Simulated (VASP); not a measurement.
# Bi2Pd (Urvantsevite): cell size against the level of theory, part 3 of 3

Which functional gives the lattice of Bi2Pd (Urvantsevite) as experiment finds it, and is a dearer one worth its cost? LASPH is on for some levels and off for others; the table marks which. The start is a cell from a database of measured crystal structures.

VASP 6.6.1, plane waves and PAW; the level of theory is named at each step.

So far. Step 2 (Relaxation with LDA): It ends with a largest force of 0.008 eV/Å and a pressure of 0.05 GPa. The volume lies -3.4 % from that of the database's start, which holds the thermal and zero-point expansion of its experiment. LDA is known to overbind. The conventional cell has a = 3.336 and c = 12.737 Å. Step 3 (Relaxation with PBEsol): It ends at 24.14 Å³/atom, -1.3 % from the start, with 0.01 GPa left. The conventional cell has a = 3.362 and c = 12.817 Å.

### Step 6. Relaxation with vdW-DF-cx

This step: vdW-DF-cx; plane waves and PAW (Bi_d, Pd) (VASP 6.6.1).

vdW-DF-cx takes its exchange from the same plasmon model as its correlation.

File INCAR:

```
SYSTEM = Bi2Pd
PREC = Accurate
ENCUT = 520
EDIFF = 1E-06
NELM = 100
ISMEAR = -1
SIGMA = 0.05
LREAL = .FALSE.
ALGO = Normal
GGA = CX
AGGAC = 0
LUSE_VDW = .TRUE.
LASPH = .TRUE.
NBANDS = 26
LORBIT = 11
LWAVE = .FALSE.
LCHARG = .FALSE.
KPAR = 4
IBRION = 2
NSW = 60
ISIF = 3
EDIFFG = -0.01
```

File POSCAR:

```
Bi2Pd
1.0
   -1.6810000000      1.6810000000      6.4915000000
    1.6810000000     -1.6810000000      6.4915000000
    1.6810000000      1.6810000000     -6.4915000000
Bi Pd
2 1
Direct
    0.3630000000      0.3630000000      0.0000000000
    0.6370000000      0.6370000000      0.0000000000
    0.0000000000      0.0000000000      0.0000000000
```

File KPOINTS:

```
Automatic mesh
0
Gamma
9 9 9
0 0 0
```

PAW data sets: Bi_d and Pd (PBE family, release 64).

Launch:

```console
> mpirun -np 4 vasp_std
```

Log:

```text
[banner, memory and clock lines left out]
running    4 mpi-ranks, on    1 nodes
[...]
[... a notice as in an earlier step ...]

 [... a notice as in an earlier step ...]

 LDA part: xc-table for (Slater+PW92), standard interpolation
 POSCAR, INCAR and KPOINTS ok, starting setup
[...]
entering main loop
       N       E                     dE             d eps       ncg     rms          rms(c)
DAV:   1     0.423481494487E+03    0.42348E+03   -0.20817E+04  3908   0.190E+03
DAV:   2     0.317954160923E+02   -0.39169E+03   -0.38356E+03  3950   0.487E+02
DAV:   3    -0.363395053408E+01   -0.35429E+02   -0.34886E+02  4746   0.159E+02
DAV:   4    -0.483149527385E+01   -0.11975E+01   -0.11947E+01  4668   0.302E+01
[...]
DAV:  10    -0.469110443175E+01    0.56934E-04   -0.41957E-04  4212   0.156E-01    0.274E-02
DAV:  11    -0.469111043738E+01   -0.60056E-05   -0.63250E-05  5292   0.647E-02    0.489E-03
DAV:  12    -0.469111008477E+01    0.35261E-06   -0.41444E-06  3790   0.146E-02
   1 F= -.46911101E+01 E0= -.46844232E+01  d E =-.469111E+01
[... from here on, the cycles between the ionic steps are left out ...]
   2 F= -.46921255E+01 E0= -.46855698E+01  d E =-.101544E-02
   3 F= -.46932372E+01 E0= -.46866250E+01  d E =-.212714E-02
   4 F= -.46939867E+01 E0= -.46874208E+01  d E =-.749447E-03
   5 F= -.46945821E+01 E0= -.46881106E+01  d E =-.134491E-02
   6 F= -.46945844E+01 E0= -.46881181E+01  d E =-.134718E-02
   7 F= -.46946306E+01 E0= -.46881413E+01  d E =-.462301E-04
 trial-energy change:   -0.000046  1 .order   -0.000045   -0.000072   -0.000019
 step:   1.7331(harm=  1.7331)  dis= 0.00199  next Energy=    -4.694633 (dE=-0.485E-04)
 reached required accuracy - stopping structural energy minimisation
```

Wall time 26 min (4 MPI ranks of AMD EPYC 9R14 (Zen 4), shared host); peak memory 4.8 GiB; 1.7 h of CPU time.

From OUTCAR (step 6):

```text
  Total       -0.0207354     -0.0207354     -0.0268192      0.0000000      0.0000000      0.0000000
  in kB       -0.4568073     -0.4568073     -0.5908338      0.0000000      0.0000000      0.0000000
  external PRESSURE =      -0.5014828 kB  Pullay stress =       0.0000000 kB

 POSITION                                       TOTAL-FORCE (eV/Angst)
 -----------------------------------------------------------------------------------
      0.00000      0.00000      4.64471        -0.000000     -0.000000     -0.009200
      1.68572      1.68572      1.75353         0.000000      0.000000      0.009200
      0.00000      0.00000     -0.00000         0.000000      0.000000      0.000000
 -----------------------------------------------------------------------------------
    total drift:                               -0.000000     -0.000000      0.000000

  FREE ENERGIE OF THE ION-ELECTRON SYSTEM (eV)
  ---------------------------------------------------
  free  energy   TOTEN  =        -4.6946306393 eV

  energy  without entropy=       -4.6816519994  energy(sigma->0) =       -4.68814132

[... 2 parts as in an earlier step ...]

[... 2 further parts left out ...]
[key lines of the parts left out:]
E-fermi :   9.1548
```

It ends at 24.24 Å³/atom, -0.9 % from the start, with -0.05 GPa left. The conventional cell has a = 3.371 and c = 12.796 Å.

### Step 7. Relaxation with rev-vdW-DF2

This step: rev-vdW-DF2; plane waves and PAW (Bi_d, Pd) (VASP 6.6.1).

rev-vdW-DF2 revises the exchange of vdW-DF2 for solids.

INCAR: that of step 6 with these lines changed.

```diff
@@ -9,5 +9,8 @@
 ALGO = Normal
-GGA = CX
+GGA = MK
 AGGAC = 0
 LUSE_VDW = .TRUE.
+PARAM1 = 0.1234
+PARAM2 = 0.711357
+ZAB_VDW = -1.8867
 LASPH = .TRUE.
```

POSCAR is that of step 6.

KPOINTS is that of step 6.

Launch:

```console
> mpirun -np 4 vasp_std
```

Log:

```text
[... set-up lines as in an earlier step ...]
 entering main loop
       N       E                     dE             d eps       ncg     rms          rms(c)
DAV:   1     0.423391436290E+03    0.42339E+03   -0.20833E+04  3908   0.190E+03
DAV:   2     0.313827987787E+02   -0.39201E+03   -0.38387E+03  3950   0.488E+02
DAV:   3    -0.413394301947E+01   -0.35517E+02   -0.34979E+02  4748   0.159E+02
DAV:   4    -0.533463630141E+01   -0.12007E+01   -0.11979E+01  4640   0.302E+01
[...]
DAV:  11    -0.520433684670E+01   -0.36766E-05   -0.58024E-05  4574   0.768E-02    0.616E-03
DAV:  12    -0.520433486927E+01    0.19774E-05   -0.81212E-06  4600   0.318E-02    0.186E-03
DAV:  13    -0.520433484213E+01    0.27136E-07   -0.37862E-07  2202   0.639E-03
   1 F= -.52043348E+01 E0= -.51976304E+01  d E =-.520433E+01
[...]
2 F= -.52060703E+01 E0= -.51993450E+01  d E =-.173549E-02
[...]
3 F= -.52087847E+01 E0= -.52020675E+01  d E =-.444981E-02
[...]
4 F= -.52097387E+01 E0= -.52031035E+01  d E =-.954077E-03
[...]
5 F= -.52104369E+01 E0= -.52039911E+01  d E =-.165226E-02
[...]
reached required accuracy - stopping structural energy minimisation
```

Wall time 17 min (4 MPI ranks); peak memory 4.8 GiB; 66 min of CPU time.

OUTCAR, selected parts (step 7):

```text
  Total        0.0042775      0.0042775      0.0218216      0.0000000     -0.0000000      0.0000000
  in kB        0.0919636      0.0919636      0.4691558      0.0000000     -0.0000000      0.0000000
  external PRESSURE =       0.2176943 kB  Pullay stress =       0.0000000 kB

 POSITION                                       TOTAL-FORCE (eV/Angst)
 -----------------------------------------------------------------------------------
      0.00000      0.00000      4.69298         0.000000      0.000000     -0.006728
      0.00000      0.00000      8.21295         0.000000      0.000000      0.006728
      0.00000      0.00000      0.00000        -0.000000     -0.000000     -0.000000
 -----------------------------------------------------------------------------------
    total drift:                               -0.000000     -0.000000      0.000000

  FREE ENERGIE OF THE ION-ELECTRON SYSTEM (eV)
  ---------------------------------------------------
  free  energy   TOTEN  =        -5.2104369157 eV

  energy  without entropy=       -5.1975452013  energy(sigma->0) =       -5.20399106

[... 2 parts as in an earlier step ...]

[... 2 further parts left out ...]
[key lines of the parts left out:]
E-fermi :   8.8411
```

It ends at 24.84 Å³/atom, +1.6 % from the start, with 0.02 GPa left. The conventional cell has a = 3.398 and c = 12.906 Å.

### Step 8. Relaxation with optB88-vdW

This step: optB88-vdW; plane waves and PAW (Bi_d, Pd) (VASP 6.6.1).

optB88-vdW pairs nonlocal correlation with a B88-type exchange refitted to the binding of molecular dimers.

INCAR: that of step 7 with these lines changed.

```diff
@@ -9,8 +9,7 @@
 ALGO = Normal
-GGA = MK
+GGA = BO
 AGGAC = 0
 LUSE_VDW = .TRUE.
-PARAM1 = 0.1234
-PARAM2 = 0.711357
-ZAB_VDW = -1.8867
+PARAM1 = 0.1833333333
+PARAM2 = 0.22
 LASPH = .TRUE.
```

POSCAR is that of step 7.

KPOINTS is that of step 7.

Launch:

```console
> mpirun -np 4 vasp_std
```

Log:

```text
[... set-up lines as in an earlier step ...]
 entering main loop
       N       E                     dE             d eps       ncg     rms          rms(c)
DAV:   1     0.425923765992E+03    0.42592E+03   -0.20851E+04  3900   0.190E+03
DAV:   2     0.329603499406E+02   -0.39296E+03   -0.38477E+03  3958   0.489E+02
DAV:   3    -0.271206086530E+01   -0.35672E+02   -0.35143E+02  4748   0.160E+02
DAV:   4    -0.391505291858E+01   -0.12030E+01   -0.12004E+01  4662   0.303E+01
[...]
DAV:  10    -0.380284407691E+01   -0.14853E-04   -0.48519E-04  4238   0.147E-01    0.352E-02
DAV:  11    -0.380284583552E+01   -0.17586E-05   -0.10132E-04  5494   0.737E-02    0.754E-03
DAV:  12    -0.380284631114E+01   -0.47562E-06   -0.55221E-06  3714   0.169E-02
   1 F= -.38028463E+01 E0= -.37961181E+01  d E =-.380285E+01
[... from here on, the cycles between the ionic steps are left out ...]
   2 F= -.38073651E+01 E0= -.38004485E+01  d E =-.451876E-02
   3 F= -.38249791E+01 E0= -.38181542E+01  d E =-.221328E-01
   4 F= -.38263011E+01 E0= -.38195637E+01  d E =-.132200E-02
   5 F= -.38275264E+01 E0= -.38209740E+01  d E =-.254726E-02
   6 F= -.38275786E+01 E0= -.38210712E+01  d E =-.259945E-02
[...]
reached required accuracy - stopping structural energy minimisation
```

Wall time 19 min (4 MPI ranks); peak memory 4.9 GiB; 69 min of CPU time.

From OUTCAR (step 8):

```text
  Total        0.0026470      0.0026470      0.0193526      0.0000000      0.0000000     -0.0000000
  in kB        0.0557600      0.0557600      0.4076707      0.0000000      0.0000000     -0.0000000
  external PRESSURE =       0.1730636 kB  Pullay stress =       0.0000000 kB

 POSITION                                       TOTAL-FORCE (eV/Angst)
 -----------------------------------------------------------------------------------
      0.00000      0.00000      4.72633        -0.000000     -0.000000      0.007501
      1.71103      1.71103      1.76845         0.000000      0.000000     -0.007501
      0.00000      0.00000     12.98954        -0.000000     -0.000000     -0.000000
 -----------------------------------------------------------------------------------
    total drift:                               -0.000000      0.000000      0.000000

  FREE ENERGIE OF THE ION-ELECTRON SYSTEM (eV)
  ---------------------------------------------------
  free  energy   TOTEN  =        -3.8275785657 eV

  energy  without entropy=       -3.8145637648  energy(sigma->0) =       -3.82107117

[... 2 parts as in an earlier step ...]

[... 2 further parts left out ...]
[key lines of the parts left out:]
E-fermi :   8.5511
```

It ends at 25.35 Å³/atom, +3.7 % from the start, with 0.02 GPa left. The conventional cell has a = 3.422 and c = 12.990 Å.

### Step 9. The cells as a table

This step: relaxed cells at several levels; plane waves and PAW (VASP 6.6.1).

Derived from the runs above.

Lengths are those of the conventional cell; cost is the wall time of each run, as given at its step, times its ranks, without the set-up around it; LASPH differs between rows, which moves results and costs too. Results by level, by row:

```tsv
level	volume (Å³/atom)	change from the start (%)	a (Å)	c (Å)	cost (core minutes)	LASPH
LDA	23.62	-3.4	3.336	12.74	23.9	off
PBEsol	24.14	-1.3	3.362	12.82	19.7	off
vdW-DF-cx	24.24	-0.9	3.371	12.8	104	on
rev-vdW-DF2	24.84	1.6	3.398	12.91	68	on
optB88-vdW	25.35	3.7	3.422	12.99	75.1	on
```

### Step 10. Outcome

```
volume, LDA         : 23.62 Å³/atom
volume, PBEsol      : 24.14 Å³/atom
volume, vdW-DF-cx   : 24.24 Å³/atom
volume, rev-vdW-DF2 : 24.84 Å³/atom
volume, optB88-vdW  : 25.35 Å³/atom
```

For Bi2Pd (Urvantsevite) the levels give volumes between 23.62 Å³/atom (LDA) and 25.35 Å³/atom (optB88-vdW), a spread of 7.3 %, while the cost of the finished runs spans a factor of 5.3. Within 1 % of experiment on every length: rev-vdW-DF2. The nearest is rev-vdW-DF2. Thermal and zero-point expansion, often some tenths of a per cent in length, bear on this order: with the measured lengths lowered by an assumed 0.4 % the nearest becomes PBEsol. The costs hold the number of ionic steps as well as the price of the functional. Within 0.02 Å all end in space group I4/mmm; the runs can't lower the symmetry of the start. Spin-orbit coupling is left out. LASPH is on for some levels and off for others, so differences between them are not the functional's alone. Not obtained: r2SCAN, because the run hit its time limit. Not obtained: r2SCAN + rVV10, because the run hit its time limit. Each is a single relaxation on the plane waves of the start cell, so larger changes of volume carry a basis-set error that was not tested here.

Computed beside measured:

| quantity | measured | LDA | PBEsol | vdW-DF-cx | rev-vdW-DF2 | optB88-vdW |
| --- | --- | --- | --- | --- | --- | --- |
| lattice constant a (Å) | 3.369 | 3.336 (-1.0 %) | 3.362 (-0.2 %) | 3.371 (+0.1 %) | 3.398 (+0.9 %) | 3.422 (+1.6 %) |
| lattice constant c (Å) | 12.98 | 12.737 (-1.9 %) | 12.817 (-1.3 %) | 12.796 (-1.4 %) | 12.906 (-0.6 %) | 12.990 (+0.1 %) |

Measured values from arxiv:2204.02327 (2022).

How well it matches: For the lattice constant a, of the levels listed nearest comes vdW-DF-cx (+0.1 %, good agreement) and farthest optB88-vdW (+1.6 %, a clear miss). For the lattice constant c, of the levels listed nearest comes optB88-vdW (+0.1 %, good agreement) and farthest LDA (-1.9 %, fair agreement). The grades are ours: good and fair within 0.7 and 1.5 % for the lattice constant a and 0.8 and 2 % for the lattice constant c. Zero-point motion and thermal expansion are not in the computed lattice constants.

[Lines on the potential files, build, host, timing and source positions are cut from VASP's logs without a mark.]

[Logs are printed without paths, hosts, clocks, repeated set-up lines and the standing remarks that a program may print on its own settings, such as how far it seeks lower states.]

[Hosts, paths, dates, database ids (printed as entryN), source tags and the programs' standing remarks are cut or masked in the printed files.]

[A measured line is paired with the nearest computed mode of its activity, which favours agreement.]

[In band tables of VASP the shares of atoms and orbitals are scaled to a sum of 1 inside the atoms' spheres.]
